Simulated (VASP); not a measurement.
# Which magnetic order does HoB2C2 take?

Is HoB2C2 a ferromagnet or an antiferromagnet at this level? The start is a cell from a database of measured crystal structures.

Program: VASP 6.6.1. Level of theory: PBE, DFT+U (Ho f 6 eV), spin-polarised, from moments of both signs; plane waves and PAW (Ho, B, C). Results are calculated unless marked as measured.

## (1) The structure

Symmetry: P4/mbm, No. 127, tetragonal system. Conventional cell: a = 5.341 Å, b = 5.341 Å, c = 3.536 Å, α = 90.00°, β = 90.00°, γ = 90.00°. Nearest to Ho lie 8 C at 2.67 Å and 8 B at 2.72 Å. B has 3 C at 1.52 to 1.60 Å and 1 B at 2.08 Å and 4 Ho at 2.72 Å nearest. Nearest to C lie 3 B at 1.52 to 1.60 Å and 1 C at 2.45 Å and 4 Ho at 2.67 Å. Farther neighbours are not listed.

As a file:

```cif
data_structure
_symmetry_space_group_name_H-M 'P4/mbm'
_symmetry_Int_Tables_number 127
_cell_length_a 5.3414
_cell_length_b 5.3414
_cell_length_c 3.5361
_cell_angle_alpha 90.000
_cell_angle_beta 90.000
_cell_angle_gamma 90.000
_cell_volume 100.89
loop_
_atom_site_label
_atom_site_type_symbol
_atom_site_symmetry_multiplicity
_atom_site_Wyckoff_symbol
_atom_site_fract_x
_atom_site_fract_y
_atom_site_fract_z
_atom_site_occupancy
Ho1 Ho 2 a 0.00000 0.00000 0.00000 1
B1 B 4 h 0.36260 0.86260 0.50000 1
C1 C 4 h 0.16200 0.66200 0.50000 1
```

## (2) Magnetic order, 10 atoms

Each run starts from other signs of the moments at the same geometry and cutoff; gentle mixing helps it keep them. Any wave vector in a name is a fraction of the reciprocal vectors of the first cell as typed.

File INCAR:

```
SYSTEM = HoB2C2
PREC = Normal
ENCUT = 480
EDIFF = 1E-06
NELM = 150
ISMEAR = -1
SIGMA = 0.05
LREAL = .FALSE.
ALGO = Normal
GGA = PE
NBANDS = 47
ISPIN = 2
MAGMOM = 4 4 0 0 0 0 0 0 0 0
LDAU = .TRUE.
LDAUTYPE = 2
LDAUL = 3 -1 -1
LDAUU = 6 0 0
LDAUJ = 0 0 0
LDAUPRINT = 1
LASPH = .TRUE.
LMAXMIX = 6
AMIX = 0.2
BMIX = 1E-04
AMIX_MAG = 0.8
BMIX_MAG = 1E-04
LORBIT = 11
LWAVE = .FALSE.
LCHARG = .TRUE.
KPAR = 4
```

File POSCAR:

```
HoB2C2
1.0
    5.3414000000      0.0000000000      0.0000000000
    0.0000000000      5.3414000000      0.0000000000
    0.0000000000      0.0000000000      3.5361000000
Ho B C
2 4 4
Direct
    0.0000000000      0.0000000000      0.0000000000
    0.5000000000      0.5000000000      0.0000000000
    0.3626000000      0.8626000000      0.5000000000
    0.1374000000      0.3626000000      0.5000000000
    0.6374000000      0.1374000000      0.5000000000
    0.8626000000      0.6374000000      0.5000000000
    0.1620000000      0.6620000000      0.5000000000
    0.3380000000      0.1620000000      0.5000000000
    0.8380000000      0.3380000000      0.5000000000
    0.6620000000      0.8380000000      0.5000000000
```

File KPOINTS:

```
Automatic mesh
0
Gamma
8 8 12
0 0 0
```

PAW data sets: Ho, B and C (PBE family, release 64).

Run with:

```bash
> mpirun -np 4 vasp_std
```

Log:

```text
[banner, memory and clock lines left out]
running    4 mpi-ranks, on    1 nodes
[...]
LDA part: xc-table for (Slater+PW92), standard interpolation
 POSCAR, INCAR and KPOINTS ok, starting setup
[...]
entering main loop
       N       E                     dE             d eps       ncg     rms          rms(c)
DAV:   1     0.541426471277E+03    0.54143E+03   -0.24665E+04 31374   0.706E+03
DAV:   2     0.478098138792E+02   -0.49362E+03   -0.44978E+03 32312   0.904E+02
DAV:   3    -0.629062866700E+02   -0.11072E+03   -0.10314E+03 30197   0.240E+02
DAV:   4    -0.760358673952E+02   -0.13130E+02   -0.12726E+02 34416   0.694E+01
[...]
DAV:   8    -0.761950267783E+02    0.96583E+01   -0.10717E+01 32808   0.610E+01    0.158E+02
DAV:   9    -0.750050135857E+02    0.11900E+01   -0.16100E+01 37136   0.102E+02    0.109E+02
DAV:  10    -0.781945890938E+02   -0.31896E+01   -0.21550E+00 38216   0.500E+01    0.102E+02
[... 130 further cycles ...]
DAV: 141    -0.790403788320E+02    0.23052E+00   -0.28532E-01 35250   0.287E+01    0.333E+01
DAV: 142    -0.790756845468E+02   -0.35306E-01   -0.85603E-02 37353   0.330E+00    0.333E+01
DAV: 143    -0.791442702198E+02   -0.68586E-01   -0.52741E-02 36226   0.158E+01    0.283E+01
DAV: 144    -0.792105524895E+02   -0.66282E-01   -0.34600E-02 35309   0.127E+01    0.294E+01
[...]
DAV: 148    -0.791688020744E+02   -0.74720E-02   -0.16289E-03 38201   0.155E+00    0.325E+01
DAV: 149    -0.791758603406E+02   -0.70583E-02   -0.53272E-04 35162   0.150E+00    0.327E+01
DAV: 150    -0.791916759194E+02   -0.15816E-01   -0.78960E-03 31814   0.863E+00
|                                                                             |
|           W    W    AA    RRRRR   N    N  II  N    N   GGGG   !!!           |
|           W    W   A  A   R    R  NN   N  II  NN   N  G    G  !!!           |
|           W    W  A    A  R    R  N N  N  II  N N  N  G       !!!           |
|           W WW W  AAAAAA  RRRRR   N  N N  II  N  N N  G  GGG   !            |
|           WW  WW  A    A  R   R   N   NN  II  N   NN  G    G                |
|           W    W  A    A  R    R  N    N  II  N    N   GGGG   !!!           |
|                                                                             |
|     The electronic self-consistency was not achieved in the given           |
|     number of steps (NELM). The forces and other quantities evaluated       |
|     might not be reliable so examine the results carefully. If you find     |
|     spurious results, we suggest increasing NELM, if you were close to      |
|     convergence or switching to a different ALGO or adjusting the           |
|     density mixing parameters otherwise.                                    |
|                                                                             |

   1 F= -.79191676E+02 E0= -.79183970E+02  d E =-.154121E-01  mag=     7.9444
```

Run time: 16 min. Hardware: 4 MPI ranks of Intel Xeon 6975P-C (Granite Rapids), shared host; peak memory 2.7 GiB.

The logs omit lines about the potential files and the build; timing stands in the text.

Parts of OUTCAR (step 2):

```text
atom =   1  type =  1  l = 3

 onsite density matrix

spin component  1

  0.9984  0.0000  0.0002 -0.0000 -0.0086 -0.0000  0.0000
  0.0000  0.9843  0.0000 -0.0000 -0.0000  0.0085 -0.0000
  0.0002  0.0000  0.9851 -0.0000  0.0000  0.0000 -0.0086
 -0.0000 -0.0000 -0.0000  1.0050  0.0000  0.0000  0.0000
 -0.0086 -0.0000  0.0000  0.0000  0.9851 -0.0000 -0.0002
 -0.0000  0.0085  0.0000  0.0000 -0.0000  1.0105 -0.0000
  0.0000 -0.0000 -0.0086  0.0000 -0.0002 -0.0000  0.9984

spin component  2

  0.3961 -0.0000  0.4728 -0.0000 -0.0573  0.0000  0.0000
 -0.0000  0.9404  0.0000  0.0000  0.0000  0.2487 -0.0000
  0.4728  0.0000  0.6048 -0.0000 -0.0000  0.0000 -0.0573
 -0.0000  0.0000 -0.0000  0.0326 -0.0000 -0.0000  0.0000
 -0.0573  0.0000 -0.0000 -0.0000  0.6048  0.0000 -0.4728
  0.0000  0.2487  0.0000 -0.0000  0.0000  0.0792  0.0000
  0.0000 -0.0000 -0.0573  0.0000 -0.4728  0.0000  0.3961

 occupancies and eigenvectors

  o =  0.0125  v =  0.0000  0.0000  0.0000  0.0000  0.0000  0.0000  0.0000  0.0000 -0.2589 -0.0000  0.0000  0.0000  0.9659  0.0000      0.0000  0.0000  0.0000  0.0000  0.0000  0.0000  0.0000  0.0000  0.0000  0.0000  0.0000  0.0000  0.0000  0.0000
  o =  0.0129  v =  0.0000  0.0000  0.0000  0.0000  0.0000  0.0000  0.0000  0.7781  0.0000 -0.6254 -0.0000  0.0433 -0.0000 -0.0402      0.0000  0.0000  0.0000  0.0000  0.0000  0.0000  0.0000  0.0000  0.0000  0.0000  0.0000  0.0000  0.0000  0.0000
  o =  0.0129  v =  0.0000  0.0000  0.0000  0.0000  0.0000  0.0000  0.0000  0.0402  0.0000  0.0433  0.0000  0.6254 -0.0000  0.7781      0.0000  0.0000  0.0000  0.0000  0.0000  0.0000  0.0000  0.0000  0.0000  0.0000  0.0000  0.0000  0.0000  0.0000
  o =  0.0326  v =  0.0000  0.0000  0.0000  0.0000  0.0000  0.0000  0.0000 -0.0000 -0.0000  0.0000 -1.0000 -0.0000  0.0000 -0.0000      0.0000  0.0000  0.0000  0.0000  0.0000  0.0000  0.0000  0.0000  0.0000  0.0000  0.0000  0.0000  0.0000  0.0000
  o =  0.9809  v =  0.4308 -0.0000  0.1576  0.0000  0.8841  0.0000  0.0892  0.0000  0.0000  0.0000  0.0000  0.0000  0.0000  0.0000      0.0000  0.0000  0.0000  0.0000  0.0000  0.0000  0.0000  0.0000  0.0000  0.0000  0.0000  0.0000  0.0000  0.0000
  o =  0.9809  v = -0.0892  0.0000  0.8841  0.0000 -0.1576 -0.0000  0.4308  0.0000  0.0000  0.0000  0.0000  0.0000  0.0000  0.0000      0.0000  0.0000  0.0000  0.0000  0.0000  0.0000  0.0000  0.0000  0.0000  0.0000  0.0000  0.0000  0.0000  0.0000
  o =  0.9818  v = -0.0000 -0.9585  0.0000 -0.0000 -0.0000  0.2851  0.0000  0.0000  0.0000  0.0000  0.0000  0.0000  0.0000  0.0000      0.0000  0.0000  0.0000  0.0000  0.0000  0.0000  0.0000  0.0000  0.0000  0.0000  0.0000  0.0000  0.0000  0.0000
[...]
spin component 1
 k-point     1 :       0.0000    0.0000    0.0000
  band No.  band energies     occupation
    ...
     35       3.4759      1.00000
     36       4.1448      1.00000
     37       4.1448      1.00000
     38       4.4078      1.00000
     39       5.0028      1.00000
     40       7.0979      0.00000
     41       7.7623      0.00000
     42       7.7623      0.00000
     43       7.9218      0.00000
     44       8.6200      0.00000
    ...

 k-point     2 :       0.1250    0.0000    0.0000
  band No.  band energies     occupation
    ...
     35       3.2585      1.00000
     36       3.9408      1.00000
     37       3.9554      1.00000
     38       4.7099      1.00000
     39       5.0684      1.00000
     40       6.9679      0.00000
     41       7.2977      0.00000
     42       7.8946      0.00000
     43       8.6087      0.00000
     44       8.7466      0.00000
    ...

  Total        8.8053222      8.8053222      7.3708521      0.0000000      0.0000000     -0.0000000
  in kB      139.8366757    139.8366757    117.0559619      0.0000000      0.0000000     -0.0000000
  external PRESSURE =     132.2431044 kB  Pullay stress =       0.0000000 kB

 POSITION                                       TOTAL-FORCE (eV/Angst)
 -----------------------------------------------------------------------------------
      0.00000      0.00000      0.00000         0.000000      0.000000      0.000000
      2.67070      2.67070      0.00000         0.000000      0.000000      0.000000
      1.93679      4.60749      1.76805         0.196762      0.196762     -0.000000
      0.73391      1.93679      1.76805        -0.196762      0.196762     -0.000000
      3.40461      0.73391      1.76805        -0.196762     -0.196762      0.000000
      4.60749      3.40461      1.76805         0.196762     -0.196762      0.000000
      0.86531      3.53601      1.76805        -0.157395     -0.157395      0.000000
      1.80539      0.86531      1.76805         0.157395     -0.157395     -0.000000
      4.47609      1.80539      1.76805         0.157395      0.157395      0.000000
      3.53601      4.47609      1.76805        -0.157395      0.157395      0.000000
 -----------------------------------------------------------------------------------
    total drift:                               -0.000000      0.000000     -0.000000

  FREE ENERGIE OF THE ION-ELECTRON SYSTEM (eV)
  ---------------------------------------------------
  free  energy   TOTEN  =       -79.1916759194 eV

  energy  without entropy=      -79.1762637781  energy(sigma->0) =      -79.18396985

 magnetization (x)
# of ion       s       p       d       f       tot
--------------------------------------------------
    1        0.002  -0.030   0.043   3.936   3.951
    2        0.002  -0.030   0.043   3.936   3.951
    3       -0.002  -0.005   0.000   0.000  -0.007
    4       -0.002  -0.005   0.000   0.000  -0.007
    5       -0.002  -0.005   0.000   0.000  -0.007
    6       -0.002  -0.005   0.000   0.000  -0.007
    7       -0.001  -0.003   0.000   0.000  -0.004
    8       -0.001  -0.003   0.000   0.000  -0.004
    9       -0.001  -0.003   0.000   0.000  -0.004
   10       -0.001  -0.003   0.000   0.000  -0.004
--------------------------------------------------
tot         -0.006  -0.092   0.086   7.872   7.860

[... 24 further parts left out ...]
[key lines of the parts left out:]
E-fermi :   6.1539
```

The electronic loop did not meet EDIFF within NELM cycles, so this run is left out of the comparison.

[end of part 1 of 3]

[Lines on the potential files, build, host, timing and source positions are cut from VASP's logs without a mark.]

[Logs are printed without paths, hosts, clocks, repeated set-up lines and the standing remarks that a program may print on its own settings, such as how far it seeks lower states.]

[Hosts, paths, dates, database ids (printed as entryN), source tags and the programs' standing remarks are cut or masked in the printed files.]

[Runs that stopped without an error message from VASP are left out.]

[In band tables of VASP the shares of atoms and orbitals are scaled to a sum of 1 inside the atoms' spheres.]
